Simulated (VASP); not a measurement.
# BN: relaxation of the cell

BN, F-43m (no. 216), 2 atoms in the cell. PBE; PAW potentials N, B (PBE set).

## Input

INCAR.step1:
```
PREC = Accurate
ENCUT = 720
EDIFF = 1E-8
ISMEAR = 0
SIGMA = 0.02
LREAL = F
LASPH = T
ALGO = Normal
NELM = 120
LWAVE = F
LCHARG = F
GGA = PE
IBRION = 2
ISIF = 3
NSW = 60
EDIFFG = -0.005
KPAR = 8
```

INCAR.step2, as INCAR.step1 but for:
```
- IBRION = 2
- EDIFFG = -0.005
+ IBRION = 1
+ EDIFFG = -0.001
```

KPOINTS:
```
k-points
0
Gamma
  14 14 14
```

POSCAR.step1:
```
BN
1.0
    0.0000000000      1.8130010000      1.8130010000
    1.8130010000      0.0000000000      1.8130010000
    1.8130010000      1.8130010000      0.0000000000
N B
1 1
Direct
    0.2500000000      0.2500000000      0.2500000000
    0.0000000000      0.0000000000      0.0000000000
```

Commands (each step's output is kept before the next begins):
```
cat potpaw_PBE.64/N/POTCAR potpaw_PBE.64/B/POTCAR > POTCAR
cp INCAR.step1 INCAR
cp POSCAR.step1 POSCAR
mpirun -np 8 vasp_std > vasp.out
cp CONTCAR POSCAR
cp INCAR.step2 INCAR
mpirun -np 8 vasp_std > vasp.out
```

## Result

- Volume (A^3): 11.907
- Pressure left (GPa): 0.01
- Ionic steps: 4
- SCF steps in all: 42

Ionic steps (each pass sets up its plane waves anew for its first cell):

| Pass | Step | Energy (eV) | Volume (A^3/atom) | Pressure (GPa) | SCF steps |
|---|---|---|---|---|---|
| 1 | 1 | -17.45875 | 5.9593 | -0.37 | 14 |
| 1 | 2 | -17.45875 | 5.9474 | 0.38 | 7 |
| 1 | 3 | -17.45876 | 5.9533 | 0.01 | 7 |
| 2 | 4 | -17.45874 | 5.9533 | 0.01 | 14 |

The volume after each pass is 5.9533, 5.9533 A^3/atom.

VASP 6.6.1 took 9.2 s on 8 cores (Intel Xeon Platinum 8375C @ 2.90GHz (Ice Lake)), a shared host.
